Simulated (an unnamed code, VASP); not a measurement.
# ZrO2: VASP beside the unnamed code

Wanted: the spread between two codes on one cell, functional and k mesh. The cell is taken from a series of runs on this material, whose earlier steps may have relaxed, scaled, displaced or heated it; both programs get it as it stands.

Calculated with the unnamed code; plane waves, with VASP 6.6.1 beside it; PBEsol.

## (1) Starting point

Symmetry: P2_1/c, No. 14, monoclinic system. The conventional cell has a = 5.128 Å, b = 5.211 Å, c = 5.296 Å, α = 90.00°, β = 99.60°, γ = 90.00°. Zr has 7 O at 2.05 to 2.25 Å nearest. Nearest to O lie 3 Zr at 2.05 to 2.15 Å. Nearest to O lie 4 Zr at 2.15 to 2.25 Å. Farther neighbours and most contacts between anions are not listed.

## (2) the unnamed code: dielectric response, PBEsol

The unnamed code runs on its PAW soft_1 files.

The response to a field tests empty states and converges slowly with the mesh.

Input file input.yaml:

```yaml
crystal:
  lattice:
    - [5.1277217092, 0.0, -0.015872974]
    - [0.0, 5.2113080789, 0.0]
    - [-0.8674499196, 0.0, 5.2245396518]
  atoms:
    - { symbol: Zr, position: [0.2771531053, 0.0432667667, 0.2094839433] }
    - { symbol: Zr, position: [0.7228468947, 0.5432667667, 0.2905160567] }
    - { symbol: Zr, position: [0.7228468947, 0.9567332333, 0.7905160567] }
    - { symbol: Zr, position: [0.2771531053, 0.4567332333, 0.7094839433] }
    - { symbol: O, position: [0.069973987, 0.3364533195, 0.3413689763] }
    - { symbol: O, position: [0.930026013, 0.8364533195, 0.1586310237] }
    - { symbol: O, position: [0.930026013, 0.6635466805, 0.6586310237] }
    - { symbol: O, position: [0.069973987, 0.1635466805, 0.8413689763] }
    - { symbol: O, position: [0.4486710436, 0.757714794, 0.4794971801] }
    - { symbol: O, position: [0.5513289564, 0.257714794, 0.0205028199] }
    - { symbol: O, position: [0.5513289564, 0.242285206, 0.5205028199] }
    - { symbol: O, position: [0.4486710436, 0.742285206, 0.9794971801] }
kpoints:
  mp_grid: { grid: [4, 4, 4] }
scf:
  occupations: { method: fixed }
hamiltonian:
  xc: pbesol
  pseudopotentials: { kind: paw, paw: { folder: soft_1 }, xc_functional: pbe }
dielectric: {}
```

The run is started by

```bash
> dft run input.yaml --threads 4 --pin off --max-ram 16384MiB --backend cpu --events-out ev --progress --plain --runs-dir out
```

Numbers of over 12 decimals in the logs are rounded to 6 here.

The program printed:

```text
Engine: dft, aarch64-unknown-linux-gnu
Pseudopotentials: kind: paw
Pseudopotential: Zr, paw, valence charge 12, recommended cutoff 420 eV (normal), soft_1/Zr.paw
Pseudopotential: O, paw, valence charge 6, recommended cutoff 420 eV (normal), soft_1/O.paw
Functional definition: PBEsol
  exchange = pbesol_x
  correlation = pbesol_c
Crystal: 12 atoms, lattice volume = 139.539 Å³
Basis set: ecut = 420 eV, 2735 PW (Γ), exchange–correlation on 72×72×72 points (8 copies of the dense FFT grid, shifted against one another)
Bands: 60, of which v1, the nominal top of the filled ones, is band 48 counted from 1 (47 counted from 0)
Symmetry: 4 space group operations
k-points: 36 of 64 (irreducible under 1 space group operation, time reversal used)
Non-local potential: Zr, projectors of the file, l = 0: 3, l = 1: 2, l = 2: 2, l = 3: 1
Non-local potential: O, projectors of the file, l = 0: 2, l = 1: 2, l = 2: 1
PAW form: soft (Blöchl's): semilocal exchange-correlation on the pseudo side does not see the compensation charge
PAW frozen core: Zr, regenerated for the run's functional, and the local potential with it (the file was generated under x = pbe(κ = 0.804, μ = 0.219515), c = pbe(β = 0.066725))
PAW frozen core: O, regenerated for the run's functional, and the local potential with it (the file was generated under x = pbe(κ = 0.804, μ = 0.219515), c = pbe(β = 0.066725))
PAW one-centre angular grid: Zr, 590 points (default); XC on 64 Gauss nodes
PAW one-centre angular grid: O, 110 points (default); XC on 64 Gauss nodes
Initial density: superposition of atomic densities (chi_scale 0.1, normalization cell, long waves kept (reshape's long-wave potential 0.02 eV rms))
Initial wavefunctions: pseudopotential atomic-orbital guess
Functional: x = pbesol(κ = 0.804, μ = 0.123457), c = pbesol(β = 0.046)
SCF iter   1: F=—  HF=-21023.645716 eV  |F-HF|=—  |Δ(HF+E_count)|=         —  Δρ=5.20e-2  dr2=3.43e0  ethr=3.10e-3  ⟨swp⟩=3.8  Hψ=7199  notcnv=0  defer=308
preconditioner: auto → Resta (q_TF=auto, 2.563 Å⁻¹)  ε∞=4.1  [insulator: Δε(μ)=3.458 eV  Ē_g=16.795 eV  n_scr=34 (ndim 8)  ℏωp=29.5 eV  f_vac=0.000  ε∞_Penn≈4.1]
SCF iter   2: F=—  HF=-21023.354067 eV  |F-HF|=—  |Δ(HF+E_count)|=   2.92e-1  Δρ=3.06e-2  dr2=1.13e0  ethr=3.10e-3  ⟨swp⟩=2.0  Hψ=2565  notcnv=0  defer=351
SCF iter   3: F=—  HF=-21023.264750 eV  |F-HF|=—  |Δ(HF+E_count)|=   8.93e-2  Δρ=1.42e-2  dr2=2.89e-1  ethr=1.18e-3  ⟨swp⟩=2.1  Hψ=2927  notcnv=0  defer=337
SCF iter   4: F=—  HF=-21023.209811 eV  |F-HF|=—  |Δ(HF+E_count)|=   5.49e-2  Δρ=3.36e-3  dr2=1.46e-2  ethr=3.01e-4  ⟨swp⟩=2.0  Hψ=3452  notcnv=0  defer=351
SCF iter   5: F=—  HF=-21023.217327 eV  |F-HF|=—  |Δ(HF+E_count)|=   7.52e-3  Δρ=1.49e-3  dr2=2.58e-3  ethr=1.52e-5  ⟨swp⟩=2.0  Hψ=2944  notcnv=0  defer=360
SCF iter   6: F=—  HF=-21023.217329 eV  |F-HF|=—  |Δ(HF+E_count)|=   2.45e-6  Δρ=6.61e-4  dr2=4.70e-4  ethr=2.69e-6  ⟨swp⟩=2.0  Hψ=3164  notcnv=0  defer=360
SCF iter   7: F=—  HF=-21023.217401 eV  |F-HF|=—  |Δ(HF+E_count)|=   7.20e-5  Δρ=1.63e-4  dr2=3.66e-5  ethr=4.89e-7  ⟨swp⟩=2.0  Hψ=2762  notcnv=0  defer=264
SCF iter   8: F=—  HF=-21023.217432 eV  |F-HF|=—  |Δ(HF+E_count)|=   3.10e-5  Δρ=3.45e-5  dr2=1.84e-6  ethr=3.81e-8  ⟨swp⟩=2.0  Hψ=2810  notcnv=0  defer=223
SCF iter   9: F=—  HF=-21023.217434 eV  |F-HF|=—  |Δ(HF+E_count)|=   1.39e-6  Δρ=4.67e-6  dr2=3.59e-8  ethr=1.92e-9  ⟨swp⟩=2.0  Hψ=3084  notcnv=0  defer=218
SCF iter  10: F=—  HF=-21023.217434 eV  |F-HF|=—  |Δ(HF+E_count)|=   3.46e-8  Δρ=8.13e-7  dr2=1.04e-9  ethr=3.74e-11  ⟨swp⟩=2.2  Hψ=3413  notcnv=0  defer=218
SCF iter  11: F=-21023.217434 eV  HF=-21023.217434 eV  |F-HF|=7.28e-12  |Δ(HF+E_count)|=   1.00e-9  Δρ=1.72e-7  dr2=4.42e-11  ethr=1.00e-12  ⟨swp⟩=12.6  Hψ=9122  notcnv=0
SCF 1 converged in 11 iterations: F = -21023.217434 eV  dr2 = 4.42e-11
  greatest PAW one-centre occupation: 0.996 electrons in one spin orbital (limit 2), on the Zr atom at site 3 (counted from 0), in its partial waves of l = 0
NSCF: frozen V_eff on 2 k-points
DFPT response loops at Γ: preconditioner auto → Resta (q_TF=auto, 2.563 Å⁻¹)  ε∞=4.1 (no band partly filled); β = 1.00, the filter's whole step (`scf.mixing.beta` (0.50) is not read by the response loops at its default; to damp them type it under 1.00, their step now; it binds the ground state too); Broyden in place of MSR1
── the response to a field inside a basis, on 4×4×4 k-points: an SCF that follows is theirs, and a resumed run solves both again ──
Bands: 49, of which v1, the nominal top of the filled ones, is band 48 counted from 1 (47 counted from 0)
k-points: 16 of 64
Initial density: handed on by an earlier stage of this run
Initial wavefunctions: pseudopotential atomic-orbital guess (no wavefunctions were taken with the density)
Eigensolver: Dense (16 Hₖ)
SCF iter   1: F=—  HF=-21023.064105 eV  |F-HF|=—  |Δ(HF+E_count)|=         —  Δρ=6.30e-4  dr2=1.34e-4  ethr=1.00e-1
preconditioner: auto → Resta (q_TF=auto, 2.563 Å⁻¹)  ε∞=4.7  [insulator: Δε(μ)=3.791 eV  Ē_g=15.296 eV  n_scr=34 (ndim 8)  ℏωp=29.5 eV  f_vac=0.022  ε∞_Penn≈4.7]
SCF iter   2: F=—  HF=-21023.064166 eV  |F-HF|=—  |Δ(HF+E_count)|=   6.09e-5  Δρ=3.17e-4  dr2=4.57e-5  ethr=1.40e-7
SCF iter   3: F=—  HF=-21023.064193 eV  |F-HF|=—  |Δ(HF+E_count)|=   2.70e-5  Δρ=1.29e-4  dr2=9.21e-6  ethr=4.76e-8
SCF iter   4: F=—  HF=-21023.064194 eV  |F-HF|=—  |Δ(HF+E_count)|=   7.23e-7  Δρ=1.50e-5  dr2=2.15e-7  ethr=9.60e-9
SCF iter   5: F=-21023.064194 eV  HF=-21023.064194 eV  |F-HF|=4.64e-8  |Δ(HF+E_count)|=   1.45e-7  Δρ=7.81e-6  dr2=7.01e-8  ethr=2.24e-10
SCF 1 converged in 5 iterations: F = -21023.064194 eV  dr2 = 7.01e-8
  greatest PAW one-centre occupation: 0.996 electrons in one spin orbital (limit 2), on the Zr atom at site 1 (counted from 0), in its partial waves of l = 0
DFPT response loops at Γ: preconditioner auto → Resta (q_TF=auto, 2.563 Å⁻¹)  ε∞=4.0 (no band partly filled); β = 1.00, the filter's whole step (`scf.mixing.beta` (0.50) is not read by the response loops at its default; to damp them type it under 1.00, their step now; it binds the ground state too); Broyden in place of MSR1
SCF converged after 11 iterations
Free energy (F): -21023.217434 eV
Harris-Foulkes:  -21023.217434 eV  (|F-HF|=7.28e-12)
Internal energy: -21023.217434 eV  (E = F + TS)
E sigma→0 (E₀):  -21023.217434 eV
Fermi energy:    10.443464 eV
--- Per-component energies (eV) ---
  E_band       = -364.938952
  E_kinetic    = 2618.864759
  E_local      = -4937.143235  (includes V_loc(G=0)·N_el)
  E_nonlocal   = 714.967475
  E_hartree    = 1713.931523
  E_xc         = -1187.479407
  E_vxc        = -1464.821612  (∫ρ·V_xc dr)
  E_paw        = -12892.315488  (= ΣΔE_a)
  E_vpaw       = -724.675345  (= ΣTr[D̂ρ^β])
  E_aug_tail   = 0.006124  (compensation charges beyond the density's cutoff)
  E_ewald      = -7054.994373
  E_core_change = 0.945187  (= ΣΔE_core)
  E_smearing   = -0.000000  (= −TS)
  E_closure    = 0.000000  (closes the sum)
  Σ components = -21023.217434   (vs F -21023.217434, Δ=0.00e0)
--- Band table (eV; the first three rows and the last of 36) ---
  k-point 0: bands = [... 44 lower, 9.7960, 9.9457, 10.2672, 10.4435, 14.4370, 14.8379, 15.1294, 15.3990, ... 8 higher]
  k-point 1: bands = [... 44 lower, 9.7967, 9.8804, 10.1000, 10.2201, 14.5195, 14.8602, 14.8688, 15.2714, ... 8 higher]
  k-point 2: bands = [... 44 lower, 9.6863, 9.6863, 9.9902, 9.9902, 14.6812, 14.6812, 14.9906, 14.9906, ... 8 higher]
  k-point 35: bands = [... 44 lower, 9.4102, 9.4102, 9.7764, 9.7764, 14.5344, 14.5344, 15.0927, 15.0927, ... 8 higher]
--- Dielectric response (ions clamped): 3 representative field directions + reference, inside a basis on a mesh of 64 k-points (Σ response iterations 15) ---
  ε∞ (high-frequency dielectric tensor):
        5.398589     0.000000     0.166464
        0.000000     5.457003     0.000000
        0.166464     0.000000     5.064841
  Born effective charges Z* (e; rows j = field, columns β = displacement):
    site 0:
         5.51655   -0.42448    0.22870
        -0.14147    5.52168    0.17431
         0.23346    0.39647    4.90720
    site 1:
         5.51655    0.42448    0.22870
         0.14147    5.52168   -0.17431
         0.23346   -0.39647    4.90720
    site 2:
         5.51655   -0.42448    0.22870
        -0.14147    5.52168    0.17431
         0.23346    0.39647    4.90720
    site 3:
         5.51655    0.42448    0.22870
         0.14147    5.52168   -0.17431
         0.23346   -0.39647    4.90720
    site 4:
        -3.05714    1.17844   -0.20693
         1.45602   -2.72291   -0.68496
        -0.19762   -0.70626   -2.30031
    site 5:
        -3.05714   -1.17844   -0.20693
        -1.45602   -2.72291    0.68496
        -0.19762    0.70626   -2.30031
    site 6:
        -3.05714    1.17844   -0.20693
         1.45602   -2.72291   -0.68496
        -0.19762   -0.70626   -2.30031
    site 7:
[...]
site 8:
[...]
site 9:
[...]
-0.21920   -2.79877   -0.39017
        -0.03584   -0.41409   -2.60689
    site 10:
        -2.45941    0.17204   -0.02176
         0.21920   -2.79877    0.39017
        -0.03584    0.41409   -2.60689
    site 11:
        -2.45941   -0.17204   -0.02176
        -0.21920   -2.79877   -0.39017
        -0.03584   -0.41409   -2.60689
  Z* charge neutrality: 7.450e-3 e pre-enforcement
  solved inside a basis spanned on kpoints, on 4×4×4 k-points, its susceptibility summed on 8×6×6: ε∞ is read to err by 2.0e-2, Z* by 2.2e-2 e (field_mesh: kpoints solves on kpoints); Z* is corrected for what the basis lacks
```

Run time: 90 s. Hardware: 4 threads of Arm Neoverse V1, shared host; peak memory 1.8 GiB.

Reading the cycles: dr2 is the Hartree energy of the density residual (eV), the measure of convergence; HF is the Harris–Foulkes estimate of the energy, which meets the free energy F at convergence.

(Part 1 of 2 ends here.)

[Lines on the potential files, build, host, timing and source positions are cut from VASP's logs without a mark.]

[Logs are printed without paths, hosts, clocks, repeated set-up lines and the standing remarks that a program may print on its own settings, such as how far it seeks lower states.]

[Hosts, paths, dates, database ids (printed as entryN), source tags and the programs' standing remarks are cut or masked in the printed files.]

[VASP runs that did not converge can be left out without a line of their own.]
